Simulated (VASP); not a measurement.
# LaAg in VASP: further runs, part 4 of 4

VASP 6.6.1.

## (6) Electric field gradients, PBEsol (26.31 Å³/atom)

INCAR reads:

```
PREC = Accurate
ENCUT = 520
EDIFF = 1E-8
ISMEAR = -1
SIGMA = 0.08
LREAL = False
LASPH = True
NELM = 60
ALGO = Normal
ISIF = 2
LWAVE = False
LCHARG = False
GGA = PS
LEFG = True
NBANDS = 18
```

KPOINTS reads:

```
Automatic mesh
0
Gamma
  9 9 9
```

POSCAR reads:

```
LaAg
1.0
    3.7474246552      0.0000000000      0.0000000000
    0.0000000000      3.7474246552      0.0000000000
    0.0000000000      0.0000000000      3.7474246552
La Ag
1 1
Direct
    0.5000000000      0.5000000000      0.5000000000
    0.0000000000      0.0000000000      0.0000000000
```

Potentials or basis: VASP PAW PBE potentials, release 64 (La, Ag).

The run is started by

```sh
cat potpaw_PBE.64/La/POTCAR potpaw_PBE.64/Ag/POTCAR > POTCAR
mpirun -np 1 vasp_std > vasp.out
```

OUTCAR:

```text
PREC = Accurate
   ENCUT = 520
   EDIFF = 1E-8
   ISMEAR = -1
   LREAL = False
   LASPH = True
   NELM = 60
   ISIF = 2
   GGA = PS

 ion  position               nearest neighbor table
   1  0.500  0.500  0.500-   2 3.25   2 3.25   2 3.25   2 3.25   2 3.25   2 3.25   2 3.25   2 3.25

   2  0.000  0.000  0.000-   1 3.25   1 3.25   1 3.25   1 3.25   1 3.25   1 3.25   1 3.25   1 3.25

  LATTYP: Found a simple cubic cell.
 ALAT       =     3.7474246552

  Lattice vectors:

 A1 = (   3.7474246552,   0.0000000000,   0.0000000000)
 A2 = (   0.0000000000,   3.7474246552,   0.0000000000)
 A3 = (   0.0000000000,   0.0000000000,   3.7474246552)

Analysis of symmetry for initial positions (statically):
=====================================================================
 Subroutine PRICEL returns:
 Original cell was already a primitive cell.

 Routine SETGRP: Setting up the symmetry group for a
 simple cubic supercell.

 Subroutine GETGRP returns: Found 48 space group operations
 (whereof 48 operations were pure point group operations)
 out of a pool of 48 trial point group operations.

The static configuration has the point symmetry O_h .

Analysis of symmetry for dynamics (positions and initial velocities):
=====================================================================
 Subroutine PRICEL returns:
 Original cell was already a primitive cell.

 Routine SETGRP: Setting up the symmetry group for a
 simple cubic supercell.

 Subroutine GETGRP returns: Found 48 space group operations
 (whereof 48 operations were pure point group operations)
 out of a pool of 48 trial point group operations.

The dynamic configuration has the point symmetry O_h .

 Subroutine INISYM returns: Found 48 space group operations
 (whereof 48 operations are pure point group operations),
 and found     1 'primitive' translations

----------------------------------------------------------------------------------------

                                     Primitive cell

  volume of cell :      52.6258

  direct lattice vectors                    reciprocal lattice vectors
     3.747424655  0.000000000  0.000000000     0.266849928  0.000000000  0.000000000
     0.000000000  3.747424655  0.000000000     0.000000000  0.266849928  0.000000000
     0.000000000  0.000000000  3.747424655     0.000000000  0.000000000  0.266849928

  length of vectors
     3.747424655  3.747424655  3.747424655     0.266849928  0.266849928  0.266849928

  position of ions in fractional coordinates (direct lattice)
     0.500000000  0.500000000  0.500000000
     0.000000000  0.000000000  0.000000000

  ion indices of the primitive-cell ions
   primitive index   ion index
                 1           1
                 2           2

----------------------------------------------------------------------------------------

[... 68 lines left out ...]
   NELM   =     60;   NELMIN=  2; NELMDL= -5     # of ELM steps
   EDIFF  = 0.1E-07   stopping-criterion for ELM
   LREAL  =      F    real-space projection
   EDIFFG = 0.1E-06   stopping-criterion for IOM
   NSW    =      0    number of steps for IOM
   IBRION =     -1    ionic relax: 0-MD 1-quasi-New 2-CG
   NFREE  =      0    steps in history (QN), initial steepest desc. (CG)
   ISIF   =      2    stress and relaxation
   ISYM   =      2    0-nonsym 1-usesym 2-fastsym
   POTIM  = 0.5000    time-step for ionic-motion
   TEBEG  =    0.0;   TEEND  =   0.0 temperature during run
   PSTRESS=    0.0 pullay stress
   NELECT =      22.0000    total number of electrons
   NUPDOWN=      -1.0000    fix difference up-down
   EMIN   =  10.00;   EMAX   =-10.00  energy-range for DOS
   EFERMI =   0.00;   METHOD = LEGACY
   ISMEAR =    -1;   SIGMA  =   0.08  broadening in eV -4-tet -1-fermi 0-gaus
   EFERMI_NEDOS =   21; number of points for ismear=-14 and -15
   IALGO  =     38    algorithm
   IMIX   =      4    mixing-type and parameters
     AMIX     =   0.40;   BMIX     =  1.00
     AMIX_MAG =   1.60;   BMIX_MAG =  1.00
  volume/ion in A,a.u.               =      26.31       177.57
  Fermi-wavevector in a.u.,A,eV,Ry     =   1.224098  2.313210 20.387182  1.498416
  Thomas-Fermi vector in A             =   2.359185
   LORBIT       =      0    0 simple, 1 ext, 2 COOP (PROOUT), +10 PAW based schemes
   GGA     = PS    functional components
   LHFCALC =     F    Hartree Fock is set to
   AEXX    =    0.0000 exact exchange contribution
   IVDW    =     0    specifies the selected vdW correction
   LEPSILON=     F    determine dielectric tensor
   LRPA    =     F    only Hartree local field effects (RPA)
 non-spin polarized calculation
  energy-cutoff  :      520.00
  volume of cell :       52.63
 maximum number of plane-waves:      1428
 NGX is ok and might be reduce to    28
   NGX = 13   NGY = 13   NGZ = 13

 number of electron      21.9999985 magnetization

 Free energy of the ion-electron system (eV)
  ---------------------------------------------------
  ext. energy  EPLUGINS =         0.00000000
  ---------------------------------------------------
  free energy    TOTEN  =        -9.12949365 eV

  energy without entropy =       -9.09133714  energy(sigma->0) =       -9.11041540

 E-fermi :   8.3645     XC(G=0): -10.7017

 val. band max:        8.3141891851   @ k =   0.3333   0.0000   0.0000
 cond. band min:       8.3749194499   @ k =   0.4444   0.2222   0.2222
 fundamental gap:      0.0607302648
 Fermi energy:         8.3644582096

 k-point     1 :       0.0000    0.0000    0.0000
  band No.  band energies     occupation
      1     -24.6067      2.00000
      2      -7.9415      2.00000
      3      -7.9415      2.00000
      4      -7.9415      2.00000
      5       3.0006      2.00000
      6       3.0006      2.00000
[... 481 lines left out ...]
      5       3.2559      2.00000
      6       3.2727      2.00000
[... 10 lines left out ...]
     17      10.4083      0.00000
     18      10.4974      0.00000

 [... further k-points ...]
[... 5 lines left out ...]
  --------------------------------------------------------------------------------------
  -------------------------------------------------------------------------------------
  Total        0.0721602      0.0721602      0.0721602      0.0000000      0.0000000      0.0000000
  in kB        2.1968957      2.1968957      2.1968957      0.0000000      0.0000000      0.0000000
  external PRESSURE =       2.1968957 kB  Pullay stress =       0.0000000 kB

 VOLUME and BASIS-vectors are now :
 -----------------------------------------------------------------------------
  energy-cutoff  :      520.00
  volume of cell :       52.63
      direct lattice vectors                 reciprocal lattice vectors
     3.747424655  0.000000000  0.000000000     0.266849928  0.000000000  0.000000000
     0.000000000  3.747424655  0.000000000     0.000000000  0.266849928  0.000000000
     0.000000000  0.000000000  3.747424655     0.000000000  0.000000000  0.266849928

 POSITION                                       TOTAL-FORCE (eV/Angst)
 -----------------------------------------------------------------------------------
      1.87371      1.87371      1.87371         0.000000      0.000000      0.000000
      0.00000      0.00000      0.00000         0.000000      0.000000      0.000000
 -----------------------------------------------------------------------------------
    total drift:                               -0.000000      0.000000      0.000000

  FREE ENERGIE OF THE ION-ELECTRON SYSTEM (eV)
  ---------------------------------------------------
  free  energy   TOTEN  =        -9.1294936510 eV

  energy  without entropy=       -9.0913371403  energy(sigma->0) =       -9.11041540

 Electric field gradients (V/A^2)
---------------------------------------------------------------------
 ion       V_xx      V_yy      V_zz      V_xy      V_xz      V_yz
---------------------------------------------------------------------
   1      -0.000     0.000     0.000     0.000     0.000     0.000
   2       0.000     0.000    -0.000     0.000     0.000    -0.000
---------------------------------------------------------------------

 Electric field gradients after diagonalization (V/A^2)
 (convention: |V_zz| > |V_xx| > |V_yy|)
----------------------------------------------------------------------
 ion       V_xx      V_yy      V_zz     asymmetry (V_yy - V_xx)/ V_zz
----------------------------------------------------------------------
   1      -0.000     0.000     0.000       0.748
   2       0.000     0.000    -0.000       0.032
----------------------------------------------------------------------

           NMR quadrupolar parameters

 Cq : quadrupolar parameter    Cq=e*Q*V_zz/h
 eta: asymmetry parameters     (V_yy - V_xx)/ V_zz
 Q  : nuclear electric quadrupole moment in mb (millibarn)
----------------------------------------------------------------------
 ion       Cq(MHz)       eta       Q (mb)
----------------------------------------------------------------------
   1       0.000       0.748       1.000
   2      -0.000       0.032       1.000
----------------------------------------------------------------------
```

OSZICAR:

```text
N       E                     dE             d eps       ncg     rms          rms(c)
DAV:   1     0.166890858162E+03    0.16689E+03   -0.90447E+03  1372   0.176E+03
DAV:   2     0.130329266675E+02   -0.15386E+03   -0.14286E+03  1500   0.246E+02
DAV:   3    -0.861458884017E+01   -0.21648E+02   -0.20223E+02  1760   0.118E+02
DAV:   4    -0.101232852943E+02   -0.15087E+01   -0.14864E+01  2328   0.287E+01
DAV:   5    -0.101665061076E+02   -0.43221E-01   -0.42959E-01  1718   0.392E+00    0.712E+00
DAV:   6    -0.931845499817E+01    0.84805E+00   -0.11724E+01  2028   0.264E+01    0.449E+00
DAV:   7    -0.915368905452E+01    0.16477E+00   -0.11081E+00  2022   0.828E+00    0.138E+00
DAV:   8    -0.913476873843E+01    0.18920E-01   -0.16209E-01  2184   0.270E+00    0.550E-01
DAV:   9    -0.912966625638E+01    0.51025E-02   -0.20780E-02  2000   0.117E+00    0.136E-01
DAV:  10    -0.912947190755E+01    0.19435E-03   -0.16861E-03  2286   0.339E-01    0.226E-02
DAV:  11    -0.912948248371E+01   -0.10576E-04   -0.77479E-05  2162   0.506E-02    0.186E-02
DAV:  12    -0.912949481540E+01   -0.12332E-04   -0.71820E-05  1958   0.661E-02    0.136E-02
DAV:  13    -0.912949313616E+01    0.16792E-05   -0.16771E-05  2356   0.346E-02    0.408E-03
DAV:  14    -0.912949375301E+01   -0.61685E-06   -0.47160E-06  2030   0.143E-02    0.291E-03
DAV:  15    -0.912949365224E+01    0.10078E-06   -0.12259E-06  2020   0.777E-03    0.773E-04
DAV:  16    -0.912949366346E+01   -0.11221E-07   -0.13346E-07  2130   0.264E-03    0.617E-04
DAV:  17    -0.912949365172E+01    0.11734E-07   -0.47861E-08  1856   0.169E-03    0.123E-04
DAV:  18    -0.912949365101E+01    0.71691E-09   -0.50293E-09   934   0.559E-04
   1 F= -.91294937E+01 E0= -.91104154E+01  d E =-.381565E-01
```

stdout:

```text
POSCAR found type information on POSCAR LaAg
 POSCAR found :  2 types and       2 ions
 scaLAPACK will be used
 -----------------------------------------------------------------------------
|                                                                             |
|                                                                             |
|     You enforced a specific xc type in the INCAR file but a different       |
|     I HOPE YOU KNOW WHAT YOU ARE DOING!                                     |
|                                                                             |
 -----------------------------------------------------------------------------

 LDA part: xc-table for (Slater+PW92), standard interpolation
 POSCAR, INCAR and KPOINTS ok, starting setup
 FFT: planning ... GRIDC
 FFT: planning ... GRID_SOFT
 FFT: planning ... GRID
 WAVECAR not read
 entering main loop
ion   1

ion   2
```

Run time: 35 s. Hardware: 1 thread of Intel Xeon Platinum 8488C (Sapphire Rapids), shared host; peak memory 0.19 GiB.

What came out:

| Item | Value |
| --- | --- |
| Free energy | -9.1295 eV |
| Pressure | 0.2 GPa |
| Band gap on the k mesh | zero (bands 11 and 12 overlap by 2.20 eV) |
| Largest electric field gradient by atom | zero within the noise of the run |

Levels at points of the mesh, in eV from the Fermi level:
| k point | band 7 | band 8 | band 9 | band 10 | band 11 | band 12 | band 13 | band 14 | band 15 | band 16 |
| --- | --- | --- | --- | --- | --- | --- | --- | --- | --- | --- |
| (0.00, 0.00, 0.00) | -5.30 | -4.69 | -4.69 | -4.69 | 0.20 | 0.20 | 1.75 | 1.75 | 1.75 | 1.78 |

Caveat: the PAW data sets were made with another functional, which shifts forces and pressure a little; spin-orbit coupling is left out, which moves the levels of the heavy elements.

## (7) Overview

```csv
cell,gap on the mesh (eV),pressure (GPa)
"a = 3.760, b = 3.760, c = 3.722 Å, 2 atoms",none,0.2
"a = 3.760, b = 3.760, c = 3.835 Å, 2 atoms",none,-1.5
"a = 3.735 Å, 2 atoms",none,0.8
"a = 3.747 Å, 2 atoms",none,0.2
```

Alike in all rows: task electric field gradients; level PBEsol; potentials or basis VASP PAW PBE potentials, release 64 (La, Ag); no spin polarisation; k mesh 9 × 9 × 9; cutoff (eV) 520; smearing fermi-dirac 0.08 eV.

Caveats: the PAW data sets were made with another functional, which shifts forces and pressure a little; spin-orbit coupling is left out, which moves the levels of the heavy elements.

Total energies depend on the potentials used, so only differences within one code and one set of settings carry meaning.
